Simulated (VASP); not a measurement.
# GW on BN, part 3 of 4

Wanted: how far GW moves the Kohn-Sham levels of BN. The cell has space group P6_3/mmc. The start is a cell from a database of measured crystal structures.

VASP 6.6.1, plane waves and PAW; the level of theory is named at each step.

So far, quasiparticle gap on the mesh (eV): step 4 (G0W0, ENCUTGW 100, bands in the sums 88) 5.75; step 6 (G0W0, ENCUTGW 140, bands in the sums 144) 5.84.

## (7) Empty bands

This step: PBE; plane waves and PAW (B_GW, N_GW) (VASP 6.6.1).

The empty bands are made again, for the run that follows.

Input file INCAR:

```
SYSTEM = BN
PREC = Accurate
ENCUT = 450
ISMEAR = 0
SIGMA = 0.01
LREAL = .FALSE.
GGA = PE
NBANDS = 200
ALGO = Exact
NELM = 1
LWAVE = .TRUE.
LCHARG = .FALSE.
LOPTICS = .TRUE.
NEDOS = 1000
CSHIFT = 0.1
```

Input file POSCAR:

```
BN
1.0
    2.5039900000      0.0000000000      0.0000000000
   -1.2519950000      2.1685189508      0.0000000000
    0.0000000000      0.0000000000      6.6612000000
B N
2 2
Direct
    0.3333333333      0.6666666667      0.2500000000
    0.6666666667      0.3333333333      0.7500000000
    0.3333333333      0.6666666667      0.7500000000
    0.6666666667      0.3333333333      0.2500000000
```

Input file KPOINTS:

```
Automatic mesh
0
Gamma
6 6 4
0 0 0
```

The projector-augmented-wave data sets are B_GW and N_GW (PBE family, release 64).

Run with:

```console
> mpirun -np 8 vasp_std
```

What it wrote:

```text
[banner, memory and clock lines left out]
running    8 mpi-ranks, on    1 nodes
[...]
[... a notice as in an earlier step ...]

 LDA part: xc-table for (Slater+PW92), standard interpolation
 found WAVECAR, reading the header
  number of bands has changed, file:    14 present:   200
  trying to continue reading WAVECAR, but it might fail
 POSCAR, INCAR and KPOINTS ok, starting setup
[...]
reading WAVECAR
 random initialization beyond band           14
 the WAVECAR file was read successfully
 initial charge from wavefunction
 entering main loop
       N       E                     dE             d eps       ncg     rms          rms(c)
[... 1 cycle as in an earlier step ...]
   1 F= -.35157467E+02 E0= -.35157467E+02  d E =-.283633E-30
 writing wavefunctions
 optical routines
 imaginary and real dielectric function
 recalculating local potential from charge density
 direction            1
 direction            2
 direction            3
```

Run time: 5.4 s. Hardware: 8 MPI ranks of Intel Xeon 6975P-C (Granite Rapids), shared host; peak memory 1.2 GiB; 38 s of CPU time.

Parts of OUTCAR (step 7):

```text
  Total        0.1253033      0.1253033      0.0553433      0.0000000      0.0000000      0.0000000
  in kB        5.5504051      5.5504051      2.4514729      0.0000000      0.0000000      0.0000000
  external PRESSURE =       4.5174277 kB  Pullay stress =       0.0000000 kB

 POSITION                                       TOTAL-FORCE (eV/Angst)
 -----------------------------------------------------------------------------------
     -0.00000      1.44568      1.66530         0.000000     -0.000000      0.000000
      1.25200      0.72284      4.99590         0.000000      0.000000      0.000000
     -0.00000      1.44568      4.99590        -0.000000     -0.000000      0.000000
      1.25200      0.72284      1.66530        -0.000000     -0.000000      0.000000
 -----------------------------------------------------------------------------------
    total drift:                               -0.000000      0.000000      0.000000

[... 3 parts as in an earlier step ...]

[... 2 further parts left out ...]
[key lines of the parts left out:]
E-fermi :   2.3617
```

WAVECAR now holds 200 bands for 16 electrons.

## (8) G0W0, ENCUTGW 180, bands in the sums 200

This step: G0W0 on PBE; plane waves and PAW (B_GW, N_GW) (VASP 6.6.1).

ENCUTGW rises to 180 eV and the bands with it, to about the number of plane waves under that cutoff.

Input file INCAR:

```
SYSTEM = BN
PREC = Accurate
ENCUT = 450
ISMEAR = 0
SIGMA = 0.01
LREAL = .FALSE.
GGA = PE
NBANDS = 200
ALGO = EVGW0
NELMGW = 1
ENCUTGW = 180
NOMEGA = 48
PRECFOCK = Fast
NBANDSGW = 16
LWAVE = .FALSE.
LCHARG = .FALSE.
```

POSCAR is that of step 7.

KPOINTS is that of step 7.

Run with:

```console
> mpirun -np 8 vasp_std
```

What it wrote:

```text
[banner, memory and clock lines left out]
running    8 mpi-ranks, on    1 nodes
[...]
[... a notice as in an earlier step ...]

|                                                                             |
|           W    W    AA    RRRRR   N    N  II  N    N   GGGG   !!!           |
|           W    W   A  A   R    R  NN   N  II  NN   N  G    G  !!!           |
|           W    W  A    A  R    R  N N  N  II  N N  N  G       !!!           |
|           W WW W  AAAAAA  RRRRR   N  N N  II  N  N N  G  GGG   !            |
|           WW  WW  A    A  R   R   N   NN  II  N   NN  G    G                |
|           W    W  A    A  R    R  N    N  II  N    N   GGGG   !!!           |
|                                                                             |
|     The default for ENCUTGWSOFT is different in this version of VASP.       |
|     please manually set ENCUTGWSOFT =180 in the INCAR file.                 |
|                                                                             |

[...]
total number of BLAS operations       4905.96 Gflops
NQ=  17    0.3333    0.0000    0.5000,
|.........|.........|.........|.........|.........|.........|.........|.........
 performed      16610000 updates of chi_q(r,r)
 total number of BLAS operations       5244.13 Gflops
NQ=  18    0.5000    0.0000    0.5000,
|.........|.........|.........|.........|.........|.........|.........|.........
 performed      17385000 updates of chi_q(r,r)
 total number of BLAS operations       5512.42 Gflops
NQ=  19    0.1667    0.1667    0.5000,
|.........|.........|.........|.........|.........|.........|.........|.........
 performed      18441000 updates of chi_q(r,r)
 total number of BLAS operations       5843.86 Gflops
NQ=  20    0.3333    0.1667    0.5000,
|.........|.........|.........|.........|.........|.........|.........|.........
 performed      19651000 updates of chi_q(r,r)
 total number of BLAS operations       6223.47 Gflops
NQ=  21    0.3333    0.3333    0.5000,
|.........|.........|.........|.........|.........|.........|.........|.........
 performed      20336000 updates of chi_q(r,r)
 total number of BLAS operations       6438.49 Gflops
 resolving degeneracies of screened two electron integrals

 calculate QP shifts <psi_nk| G(iteration)W_0 |psi_nk>: iteration 1
 entering main loop
[key lines of the parts left out:]
E-fermi :   4.4312
```

Elapsed: 77 s, on 8 MPI ranks; peak memory 2 GiB; 10 min of CPU time.

From OUTCAR (step 8):

```text
 QP shifts <psi_nk| G(iteration)W_0 |psi_nk>: iteration 1
 for sc-GW calculations column KS-energies equals QP-energies in previous step
 and V_xc(KS)=  KS-energies - (<T + V_ion + V_H > + <T+V_H+V_ion>^1  + <V_x>^1)
 k-point   1 :       0.0000    0.0000    0.0000
  band No.  KS-energies  QP-energies   sigma(KS)   V_xc(KS)     V^pw_x(r,r')   Z            occupation Imag(sigma)
    ...
      5       0.9572      -0.2753     -19.7031     -18.1522     -22.6183       0.7947       2.0000       0.1128
      6       0.9572      -0.2753     -19.7031     -18.1522     -22.6183       0.7947       2.0000       0.1128
      7       0.9906      -0.2370     -19.7345     -18.1943     -22.6426       0.7971       2.0000       0.1126
      8       0.9906      -0.2370     -19.7345     -18.1943     -22.6426       0.7971       2.0000       0.1126
      9       7.5288       7.7653      -8.2942      -8.5762      -4.4047       0.8386       0.0000      -0.0893
     10      12.5664      13.5414     -12.2063     -13.4815      -6.9667       0.7646       0.0000      -0.2100
     11      13.8464      15.4463     -12.2341     -14.2067      -7.1999       0.8111       0.0000      -0.1162
     12      13.8464      15.4463     -12.2341     -14.2067      -7.1999       0.8111       0.0000      -0.1162
    ...

[... 1 part as in an earlier step ...]

[... 2 further parts left out ...]
[key lines of the parts left out:]
E-fermi :   4.4312
```

The gap is now 5.921 eV, +80 meV against the GW run before. The mesh misses a band edge: at the starting level the path gave a gap 0.05 eV smaller.

## (9) Empty bands

This step: PBE; plane waves and PAW (B_GW, N_GW) (VASP 6.6.1).

The empty bands are made again, for the run that follows.

Input file INCAR:

```
SYSTEM = BN
PREC = Accurate
ENCUT = 450
ISMEAR = 0
SIGMA = 0.01
LREAL = .FALSE.
GGA = PE
NBANDS = 272
ALGO = Exact
NELM = 1
LWAVE = .TRUE.
LCHARG = .FALSE.
LOPTICS = .TRUE.
NEDOS = 1000
CSHIFT = 0.1
```

POSCAR is that of step 8.

KPOINTS is that of step 8.

Run with:

```console
> mpirun -np 8 vasp_std
```

What it wrote:

```text
[banner, memory and clock lines left out]
running    8 mpi-ranks, on    1 nodes
[...]
[... a notice as in an earlier step ...]

 LDA part: xc-table for (Slater+PW92), standard interpolation
 found WAVECAR, reading the header
  number of bands has changed, file:    14 present:   272
  trying to continue reading WAVECAR, but it might fail
 POSCAR, INCAR and KPOINTS ok, starting setup
[...]
reading WAVECAR
 random initialization beyond band           14
 the WAVECAR file was read successfully
 initial charge from wavefunction
 entering main loop
       N       E                     dE             d eps       ncg     rms          rms(c)
[... 1 cycle as in an earlier step ...]
   1 F= -.35157467E+02 E0= -.35157467E+02  d E =-.793754E-22
 writing wavefunctions
 optical routines
 imaginary and real dielectric function
 recalculating local potential from charge density
 direction            1
 direction            2
 direction            3
```

It took 4.8 s on 8 MPI ranks; peak memory 1.2 GiB.

OUTCAR, selected parts (step 9):

```text
  Total        0.1253033      0.1253033      0.0553433      0.0000000      0.0000000      0.0000000
  in kB        5.5504051      5.5504051      2.4514728      0.0000000      0.0000000      0.0000000
  external PRESSURE =       4.5174277 kB  Pullay stress =       0.0000000 kB

 POSITION                                       TOTAL-FORCE (eV/Angst)
 -----------------------------------------------------------------------------------
     -0.00000      1.44568      1.66530        -0.000000      0.000000      0.000000
      1.25200      0.72284      4.99590         0.000000     -0.000000      0.000000
     -0.00000      1.44568      4.99590         0.000000      0.000000      0.000000
      1.25200      0.72284      1.66530        -0.000000     -0.000000      0.000000
 -----------------------------------------------------------------------------------
    total drift:                               -0.000000      0.000000      0.000000

[... 3 parts as in an earlier step ...]

[... 2 further parts left out ...]
[key lines of the parts left out:]
E-fermi :   2.3481
```

WAVECAR now holds 272 bands for 16 electrons.

## (10) G0W0, ENCUTGW 220, bands in the sums 272

This step: G0W0 on PBE; plane waves and PAW (B_GW, N_GW) (VASP 6.6.1).

ENCUTGW rises to 220 eV and the bands with it, to about the number of plane waves under that cutoff.

Input file INCAR:

```
SYSTEM = BN
PREC = Accurate
ENCUT = 450
ISMEAR = 0
SIGMA = 0.01
LREAL = .FALSE.
GGA = PE
NBANDS = 272
ALGO = EVGW0
NELMGW = 1
ENCUTGW = 220
NOMEGA = 48
PRECFOCK = Fast
NBANDSGW = 16
LWAVE = .FALSE.
LCHARG = .FALSE.
```

POSCAR is that of step 9.

KPOINTS is that of step 9.

Run with:

```console
> mpirun -np 8 vasp_std
```

What it wrote:

```text
[banner, memory and clock lines left out]
running    8 mpi-ranks, on    1 nodes
[...]
[... a notice as in an earlier step ...]

|                                                                             |
|           W    W    AA    RRRRR   N    N  II  N    N   GGGG   !!!           |
|           W    W   A  A   R    R  NN   N  II  NN   N  G    G  !!!           |
|           W    W  A    A  R    R  N N  N  II  N N  N  G       !!!           |
|           W WW W  AAAAAA  RRRRR   N  N N  II  N  N N  G  GGG   !            |
|           WW  WW  A    A  R   R   N   NN  II  N   NN  G    G                |
|           W    W  A    A  R    R  N    N  II  N    N   GGGG   !!!           |
|                                                                             |
|     The default for ENCUTGWSOFT is different in this version of VASP.       |
|     please manually set ENCUTGWSOFT =220 in the INCAR file.                 |
|                                                                             |

[...]
total number of BLAS operations      11888.61 Gflops
NQ=  17    0.3333    0.0000    0.5000,
|.........|.........|.........|.........|.........|.........|.........|.........
 performed      22708000 updates of chi_q(r,r)
 total number of BLAS operations      12730.66 Gflops
NQ=  18    0.5000    0.0000    0.5000,
|.........|.........|.........|.........|.........|.........|.........|.........
 performed      23768000 updates of chi_q(r,r)
 total number of BLAS operations      13358.56 Gflops
NQ=  19    0.1667    0.1667    0.5000,
|.........|.........|.........|.........|.........|.........|.........|.........
 performed      25211000 updates of chi_q(r,r)
 total number of BLAS operations      14188.18 Gflops
NQ=  20    0.3333    0.1667    0.5000,
|.........|.........|.........|.........|.........|.........|.........|.........
 performed      26863000 updates of chi_q(r,r)
 total number of BLAS operations      15152.05 Gflops
NQ=  21    0.3333    0.3333    0.5000,
|.........|.........|.........|.........|.........|.........|.........|.........
 performed      27802000 updates of chi_q(r,r)
 total number of BLAS operations      15749.44 Gflops
 resolving degeneracies of screened two electron integrals

 calculate QP shifts <psi_nk| G(iteration)W_0 |psi_nk>: iteration 1
 entering main loop
[key lines of the parts left out:]
E-fermi :   4.4312
```

It took 94 s on 8 MPI ranks; peak memory 2.5 GiB.

From OUTCAR (step 10):

```text
 QP shifts <psi_nk| G(iteration)W_0 |psi_nk>: iteration 1
 for sc-GW calculations column KS-energies equals QP-energies in previous step
 and V_xc(KS)=  KS-energies - (<T + V_ion + V_H > + <T+V_H+V_ion>^1  + <V_x>^1)
 k-point   1 :       0.0000    0.0000    0.0000
  band No.  KS-energies  QP-energies   sigma(KS)   V_xc(KS)     V^pw_x(r,r')   Z            occupation Imag(sigma)
    ...
      5       0.9572      -0.3879     -19.8463     -18.1522     -22.6183       0.7940       2.0000       0.1076
      6       0.9572      -0.3879     -19.8463     -18.1522     -22.6183       0.7940       2.0000       0.1076
      7       0.9906      -0.3504     -19.8780     -18.1943     -22.6426       0.7965       2.0000       0.1076
      8       0.9906      -0.3504     -19.8780     -18.1943     -22.6426       0.7965       2.0000       0.1076
      9       7.5288       7.7338      -8.3317      -8.5762      -4.4047       0.8383       0.0000      -0.0909
     10      12.5664      13.4699     -12.2980     -13.4815      -6.9667       0.7634       0.0000      -0.2020
     11      13.8464      15.3824     -12.3112     -14.2067      -7.1999       0.8103       0.0000      -0.1060
     12      13.8464      15.3824     -12.3112     -14.2067      -7.1999       0.8103       0.0000      -0.1060
    ...

[... 1 part as in an earlier step ...]

[... 2 further parts left out ...]
[key lines of the parts left out:]
E-fermi :   4.4312
```

The gap is now 5.977 eV, +56 meV against the GW run before. The mesh misses a band edge: at the starting level the path gave a gap 0.05 eV smaller.

(Part 3 of 4 ends here.)

[Lines on the potential files, build, host, timing and source positions are cut from VASP's logs without a mark.]

[Logs are printed without paths, hosts, clocks, repeated set-up lines and the standing remarks that a program may print on its own settings, such as how far it seeks lower states.]

[Hosts, paths, dates, database ids (printed as entryN), source tags and the programs' standing remarks are cut or masked in the printed files.]

[Pressures printed for these runs are not shown converged in the cutoff: they can be off by several GPa and have the wrong sign.]

[In band tables of VASP the shares of atoms and orbitals are scaled to a sum of 1 inside the atoms' spheres.]
